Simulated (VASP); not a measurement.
# LaSi3Rh (I4mm) in VASP: further runs, part 2 of 2

VASP 6.6.1. Earlier steps stand in the parts before.

## 3. Single point, PBEsol

This run uses another cell than the first one, of 19.34 Å³/atom, 1.024 times its volume.

Contents of INCAR:

```
ALGO = Normal
EDIFF = 1E-7
ENCUT = 520
GGA = PS
ISIF = 2
ISMEAR = 1
LASPH = T
LCHARG = F
LREAL = F
LWAVE = F
NBANDS = 27
NELM = 80
PREC = Accurate
SIGMA = 0.1
```

Contents of KPOINTS:

```
k-points
0
Gamma
  9 9 9
```

Contents of POSCAR:

```
LaSi3Rh
1.0
   -2.1869582550      2.1869582550      5.0550358341
    2.1869582550     -2.1869582550      5.0550358341
    2.1869582550      2.1869582550     -5.0550358341
La Si Rh
1 3 1
Direct
    0.9994988900      0.9994988900      0.0000000000
    0.4119316800      0.4119316800      0.0000000000
    0.2620189200      0.7620189200      0.5000000000
    0.7620189200      0.2620189200      0.5000000000
    0.6545305800      0.6545305800      0.0000000000
```

Potentials or basis: VASP PAW PBE potentials, release 64 (La, Si, Rh_pv).

Launch:

```console
$ cat potpaw_PBE.64/La/POTCAR potpaw_PBE.64/Si/POTCAR potpaw_PBE.64/Rh_pv/POTCAR > POTCAR
$ mpirun -np 1 vasp_std > vasp.out
```

OUTCAR:

```text
EDIFF = 1E-7
   ENCUT = 520
   GGA = PS
   ISIF = 2
   ISMEAR = 1
   LASPH = T
   LREAL = F
   NELM = 80
   PREC = Accurate

 ion  position               nearest neighbor table
   1  0.999  0.999  0.000-   2 3.22   2 3.22   2 3.22   2 3.22   4 3.25   3 3.25   3 3.25   4 3.25
                             5 3.47   5 3.47   5 3.47   5 3.47   5 3.49
   2  0.412  0.412  0.000-   5 2.45   4 2.66   3 2.66   3 2.66   4 2.66   1 3.22   1 3.22   1 3.22
                             1 3.22
   3  0.262  0.762  0.500-   5 2.44   5 2.44   2 2.66   2 2.66   4 3.09   4 3.09   4 3.09   4 3.09
                             1 3.25   1 3.25
   4  0.762  0.262  0.500-   5 2.44   5 2.44   2 2.66   2 2.66   3 3.09   3 3.09   3 3.09   3 3.09
                             1 3.25   1 3.25
   5  0.655  0.655  0.000-   3 2.44   4 2.44   3 2.44   4 2.44   2 2.45   1 3.47   1 3.47   1 3.47
                             1 3.47   1 3.49

  LATTYP: Found a body centered tetragonal cell.
 ALAT       =     4.3739165100
 C/A-ratio  =     2.3114459650

  Lattice vectors:

 A1 = (  -2.1869582550,   2.1869582550,   5.0550358341)
 A2 = (   2.1869582550,  -2.1869582550,   5.0550358341)
 A3 = (   2.1869582550,   2.1869582550,  -5.0550358341)

Analysis of symmetry for initial positions (statically):
=====================================================================
 Subroutine PRICEL returns:
 Original cell was already a primitive cell.

 Routine SETGRP: Setting up the symmetry group for a
 body centered tetragonal supercell.

 Subroutine GETGRP returns: Found  8 space group operations
 (whereof  8 operations were pure point group operations)
 out of a pool of 16 trial point group operations.

The static configuration has the point symmetry C_4v.

Analysis of symmetry for dynamics (positions and initial velocities):
=====================================================================
 Subroutine PRICEL returns:
 Original cell was already a primitive cell.

 Routine SETGRP: Setting up the symmetry group for a
 body centered tetragonal supercell.

 Subroutine GETGRP returns: Found  8 space group operations
 (whereof  8 operations were pure point group operations)
 out of a pool of 16 trial point group operations.

The dynamic configuration has the point symmetry C_4v.

 Subroutine INISYM returns: Found  8 space group operations
 (whereof  8 operations are pure point group operations),
 and found     1 'primitive' translations

----------------------------------------------------------------------------------------

                                     Primitive cell

  volume of cell :      96.7086

  direct lattice vectors                    reciprocal lattice vectors
    -2.186958255  2.186958255  5.055035834     0.000000000  0.228628049  0.098911267
     2.186958255 -2.186958255  5.055035834     0.228628049  0.000000000  0.098911267
     2.186958255  2.186958255 -5.055035834     0.228628049  0.228628049  0.000000000

  length of vectors
     5.926125218  5.926125218  5.926125218     0.249106852  0.249106852  0.323328888

  position of ions in fractional coordinates (direct lattice)
     0.999498890  0.999498890  0.000000000
     0.411931680  0.411931680  0.000000000
     0.262018920  0.762018920  0.500000000
     0.762018920  0.262018920  0.500000000
     0.654530580  0.654530580  0.000000000

[... 30 lines left out ...]
 ===========================================

 Found     75 irreducible k-points:

 Following reciprocal coordinates:
            Coordinates               Weight
  0.000000  0.000000  0.000000      1.000000
  0.111111 -0.000000  0.000000      8.000000
  0.222222 -0.000000  0.000000      8.000000
  0.333333  0.000000  0.000000      8.000000
  0.444444 -0.000000  0.000000      8.000000
  0.111111  0.111111  0.000000      8.000000
[... 16 lines left out ...]
 -0.333333  0.333333  0.000000      4.000000
  0.444444  0.444444  0.000000      8.000000
 [... further k-points ...]
   k-points           NKPTS =     75   k-points in BZ     NKDIM =     75   number of bands    NBANDS=     27
   number of dos      NEDOS =    301   number of ions     NIONS =      5
   total plane-waves  NPLWV = 110592
   dimension x,y,z NGX =    48 NGY =   48 NGZ =   48
   dimension x,y,z NGXF=    96 NGYF=   96 NGZF=   96
   ions per type =               1   3   1
   NGX,Y,Z   is equivalent  to a cutoff of  13.47, 13.47, 13.47 a.u.
   NGXF,Y,Z  is equivalent  to a cutoff of  26.93, 26.93, 26.93 a.u.
 SYSTEM =  unknown system
   PREC   = accura    normal or accurate (medium, high low for compatibility)
   ISTART =      0    job   : 0-new  1-cont  2-samecut
   ICHARG =      2    charge: 1-file 2-atom 10-const
   ISPIN  =      1    spin polarized calculation?
   LNONCOLLINEAR =      F non collinear calculations
   LSORBIT =      F    spin-orbit coupling
   LASPH  =      T    aspherical Exc in radial PAW
   ENCUT  =  520.0 eV  38.22 Ry    6.18 a.u.  11.02 11.02 11.02*2*pi/ulx,y,z
   NELM   =     80;   NELMIN=  2; NELMDL= -5     # of ELM steps
   EDIFF  = 0.1E-06   stopping-criterion for ELM
   LREAL  =      F    real-space projection
   EDIFFG = 0.1E-05   stopping-criterion for IOM
   NSW    =      0    number of steps for IOM
   IBRION =     -1    ionic relax: 0-MD 1-quasi-New 2-CG
   NFREE  =      0    steps in history (QN), initial steepest desc. (CG)
   ISIF   =      2    stress and relaxation
   ISYM   =      2    0-nonsym 1-usesym 2-fastsym
   POTIM  = 0.5000    time-step for ionic-motion
   TEBEG  =    0.0;   TEEND  =   0.0 temperature during run
   PSTRESS=    0.0 pullay stress
   NELECT =      38.0000    total number of electrons
   NUPDOWN=      -1.0000    fix difference up-down
   EMIN   =  10.00;   EMAX   =-10.00  energy-range for DOS
   EFERMI =   0.00;   METHOD = LEGACY
   ISMEAR =     1;   SIGMA  =   0.10  broadening in eV -4-tet -1-fermi 0-gaus
   EFERMI_NEDOS =   21; number of points for ismear=-14 and -15
   IALGO  =     38    algorithm
   IMIX   =      4    mixing-type and parameters
     AMIX     =   0.40;   BMIX     =  1.00
     AMIX_MAG =   1.60;   BMIX_MAG =  1.00
  volume/ion in A,a.u.               =      19.34       130.52
  Fermi-wavevector in a.u.,A,eV,Ry     =   1.199079  2.265930 19.562311  1.437789
  Thomas-Fermi vector in A             =   2.334951
   LORBIT       =      0    0 simple, 1 ext, 2 COOP (PROOUT), +10 PAW based schemes
   GGA     = PS    functional components
   LHFCALC =     F    Hartree Fock is set to
   AEXX    =    0.0000 exact exchange contribution
   IVDW    =     0    specifies the selected vdW correction
   LEPSILON=     F    determine dielectric tensor
   LRPA    =     F    only Hartree local field effects (RPA)
 non-spin polarized calculation
 Methfessel and Paxton  Order N= 1 SIGMA  =   0.10
  energy-cutoff  :      520.00
  volume of cell :       96.71
 maximum number of plane-waves:      2626
 NGX is ok and might be reduce to    48
   NGX = 23   NGY = 23   NGZ = 23

 number of electron      38.0000001 magnetization

 Free energy of the ion-electron system (eV)
  ---------------------------------------------------
  ext. energy  EPLUGINS =         0.00000000
  ---------------------------------------------------
  free energy    TOTEN  =       -34.99421127 eV

  energy without entropy =      -34.99375712  energy(sigma->0) =      -34.99405989

 E-fermi :   8.8069     XC(G=0): -10.9596

 val. band max:        8.8055922034   @ k =   0.4444  -0.0000   0.0000
 cond. band min:       8.8108362785   @ k =  -0.4444  -0.4444   0.2222
 fundamental gap:      0.0052440751
 Fermi energy:         8.8068648748

 k-point     1 :       0.0000    0.0000    0.0000
  band No.  band energies     occupation
      1     -37.6328      2.00000
      2     -37.6328      2.00000
      3     -37.6123      2.00000
      4     -23.7190      2.00000
      5      -7.5948      2.00000
      6      -7.3973      2.00000
[... 709 lines left out ...]
     26      11.1281      0.00000
     27      11.5358      0.00000

 [... further k-points ...]
[... 5 lines left out ...]
  --------------------------------------------------------------------------------------
  -------------------------------------------------------------------------------------
  Total       -5.9863712     -5.9863712     -6.4132878      0.0000000      0.0000000      0.0000000
  in kB      -99.1765530    -99.1765530   -106.2493048      0.0000000      0.0000000      0.0000000
  external PRESSURE =    -101.5341370 kB  Pullay stress =       0.0000000 kB

 VOLUME and BASIS-vectors are now :
 -----------------------------------------------------------------------------
  energy-cutoff  :      520.00
  volume of cell :       96.71
      direct lattice vectors                 reciprocal lattice vectors
    -2.186958255  2.186958255  5.055035834     0.000000000  0.228628049  0.098911267
     2.186958255 -2.186958255  5.055035834     0.228628049  0.000000000  0.098911267
     2.186958255  2.186958255 -5.055035834     0.228628049  0.228628049  0.000000000

 POSITION                                       TOTAL-FORCE (eV/Angst)
 -----------------------------------------------------------------------------------
      0.00000      0.00000     10.10501        -0.000000     -0.000000     -0.104800
      0.00000      0.00000      4.16466        -0.000000     -0.000000      0.269681
      2.18696      0.00000      2.64903        -0.000000      0.000000     -0.225492
      0.00000      2.18696      2.64903         0.000000     -0.000000     -0.225492
      0.00000      0.00000      6.61735         0.000000      0.000000      0.286102
 -----------------------------------------------------------------------------------
    total drift:                                0.000000      0.000000     -0.000305

  FREE ENERGIE OF THE ION-ELECTRON SYSTEM (eV)
  ---------------------------------------------------
  free  energy   TOTEN  =       -34.9942112748 eV

  energy  without entropy=      -34.9937571158  energy(sigma->0) =      -34.99405989
```

OSZICAR:

```text
N       E                     dE             d eps       ncg     rms          rms(c)
DAV:   1     0.299137641665E+03    0.29914E+03   -0.17314E+04  4794   0.181E+03
DAV:   2     0.910449145534E+01   -0.29003E+03   -0.27401E+03  4519   0.338E+02
DAV:   3    -0.328905766926E+02   -0.41995E+02   -0.39660E+02  5709   0.129E+02
DAV:   4    -0.358021876929E+02   -0.29116E+01   -0.28713E+01  7340   0.341E+01
DAV:   5    -0.358939830240E+02   -0.91795E-01   -0.91552E-01  6164   0.508E+00    0.118E+01
DAV:   6    -0.358455990590E+02    0.48384E-01   -0.16425E+01  5980   0.240E+01    0.636E+00
DAV:   7    -0.350178640021E+02    0.82774E+00   -0.54478E+00  6068   0.171E+01    0.353E+00
DAV:   8    -0.350322879589E+02   -0.14424E-01   -0.96801E-01  6316   0.449E+00    0.151E+00
DAV:   9    -0.349927511735E+02    0.39537E-01   -0.28758E-01  6460   0.331E+00    0.357E-01
DAV:  10    -0.349936305165E+02   -0.87934E-03   -0.15622E-02  6292   0.771E-01    0.208E-01
DAV:  11    -0.349939404042E+02   -0.30989E-03   -0.27648E-03  6532   0.327E-01    0.882E-02
DAV:  12    -0.349941459168E+02   -0.20551E-03   -0.82328E-04  7052   0.135E-01    0.383E-02
DAV:  13    -0.349941981077E+02   -0.52191E-04   -0.19333E-04  7012   0.692E-02    0.203E-02
DAV:  14    -0.349942075284E+02   -0.94207E-05   -0.46393E-05  7508   0.332E-02    0.111E-02
DAV:  15    -0.349942108784E+02   -0.33500E-05   -0.31922E-05  6260   0.272E-02    0.351E-03
DAV:  16    -0.349942112811E+02   -0.40263E-06   -0.34563E-06  6908   0.124E-02    0.176E-03
DAV:  17    -0.349942112748E+02    0.62673E-08   -0.37907E-07  5073   0.338E-03
   1 F= -.34994211E+02 E0= -.34994060E+02  d E =-.454159E-03
```

It took 4.9 min on 1 thread of AMD EPYC 9R45 (Zen 5), shared host; peak memory 0.46 GiB.

Results:

```yaml
Free_energy: -34.9942 eV
Pressure: -10.2 GPa
Largest_force: 0.286 eV/Å
Band_gap_on_the_k_mesh: zero (band 19 reaches 9.63 eV, above the bottom of band 20 at 8.10 eV)
```

Forces in eV/Å, atoms in the order of the input:
```
La   0.000  0.000 -0.105
Si   0.000  0.000  0.270
Si   0.000  0.000 -0.225
Si   0.000  0.000 -0.225
Rh   0.000  0.000  0.286
```

Caveat: the PAW data sets were made with another functional, which shifts forces and pressure a little; spin-orbit coupling is left out, which moves the levels of the heavy elements.

## 4. Single point, PBEsol

This run uses another cell than the first one, of 19.79 Å³/atom, 1.048 times its volume.

Contents of INCAR:

```
SYSTEM = LaSi3Rh
PREC = Accurate
ENCUT = 520
EDIFF = 1E-6
ISMEAR = 1
SIGMA = 0.1
LREAL = .FALSE.
LASPH = .TRUE.
NELM = 80
ALGO = Normal
ISIF = 2
LWAVE = .FALSE.
LCHARG = .FALSE.
GGA = PS
NBANDS = 27
```

Contents of KPOINTS:

```
regular mesh
0
G
  9 9 9
  0 0 0
```

Edit POSCAR of step 3 so:

```diff
@@ -2,5 +2,5 @@
 1.0
-   -2.1869582550      2.1869582550      5.0550358341
-    2.1869582550     -2.1869582550      5.0550358341
-    2.1869582550      2.1869582550     -5.0550358341
+   -2.2037816720      2.2037816720      5.0939222533
+    2.2037816720     -2.2037816720      5.0939222533
+    2.2037816720      2.2037816720     -5.0939222533
 La Si Rh
```

Launch:

```console
$ cat potpaw_PBE.64/La/POTCAR potpaw_PBE.64/Si/POTCAR potpaw_PBE.64/Rh_pv/POTCAR > POTCAR
$ mpirun -np 1 vasp_std > vasp.out
```

It took 4.7 min on 1 thread of AMD EPYC 9R45 (Zen 5), shared host; peak memory 0.46 GiB.

It converged, with:

| Quantity | Value |
| --- | --- |
| Free energy | -34.8387 eV |
| Pressure | -12.0 GPa |
| Largest force | 0.362 eV/Å |
| Band gap on the k mesh | zero (band 19 reaches 9.37 eV, above the bottom of band 20 at 7.86 eV) |

Forces in eV/Å, atoms in the order of the input:
```
La   0.000  0.000 -0.136
Si   0.000  0.000  0.309
Si   0.000  0.000 -0.267
Si   0.000  0.000 -0.267
Rh   0.000  0.000  0.362
```

Stress tensor (GPa, compression positive):
```
-11.75   0.00   0.00
  0.00 -11.75   0.00
  0.00   0.00 -12.54
```

Levels at points of the mesh, in eV from the Fermi level:
```csv
k point,band 15,band 16,band 17,band 18,band 19,band 20,band 21,band 22,band 23,band 24
"(0.00, 0.00, 0.00)",-2.60,-2.34,-1.52,-1.52,0.23,0.23,1.04,1.17,1.99,2.06
```

Caveat: the PAW data sets were made with another functional, which shifts forces and pressure a little; spin-orbit coupling is left out, which moves the levels of the heavy elements.

## 5. Summary

```csv
cell,gap on the mesh (eV),pressure (GPa),largest force (eV/Å)
"a = 5.880 Å, angles 136.7, 136.7, 62.9°, 5 atoms",none,-8.0,0.22
"a = 5.926 Å, angles 136.7, 136.7, 62.9°, 5 atoms",none,-10.2,0.29
"a = 5.972 Å, angles 136.7, 136.7, 62.9°, 5 atoms",none,-12.0,0.36
```

Alike in all rows: task single point; level PBEsol; potentials or basis VASP PAW PBE potentials, release 64 (La, Si, Rh_pv); no spin polarisation; k mesh 9 × 9 × 9; cutoff (eV) 520; smearing methfessel-paxton 0.1 eV.

Caveats: the PAW data sets were made with another functional, which shifts forces and pressure a little; spin-orbit coupling is left out, which moves the levels of the heavy elements.

Absolute energies hang on the potentials; compare differences alone.
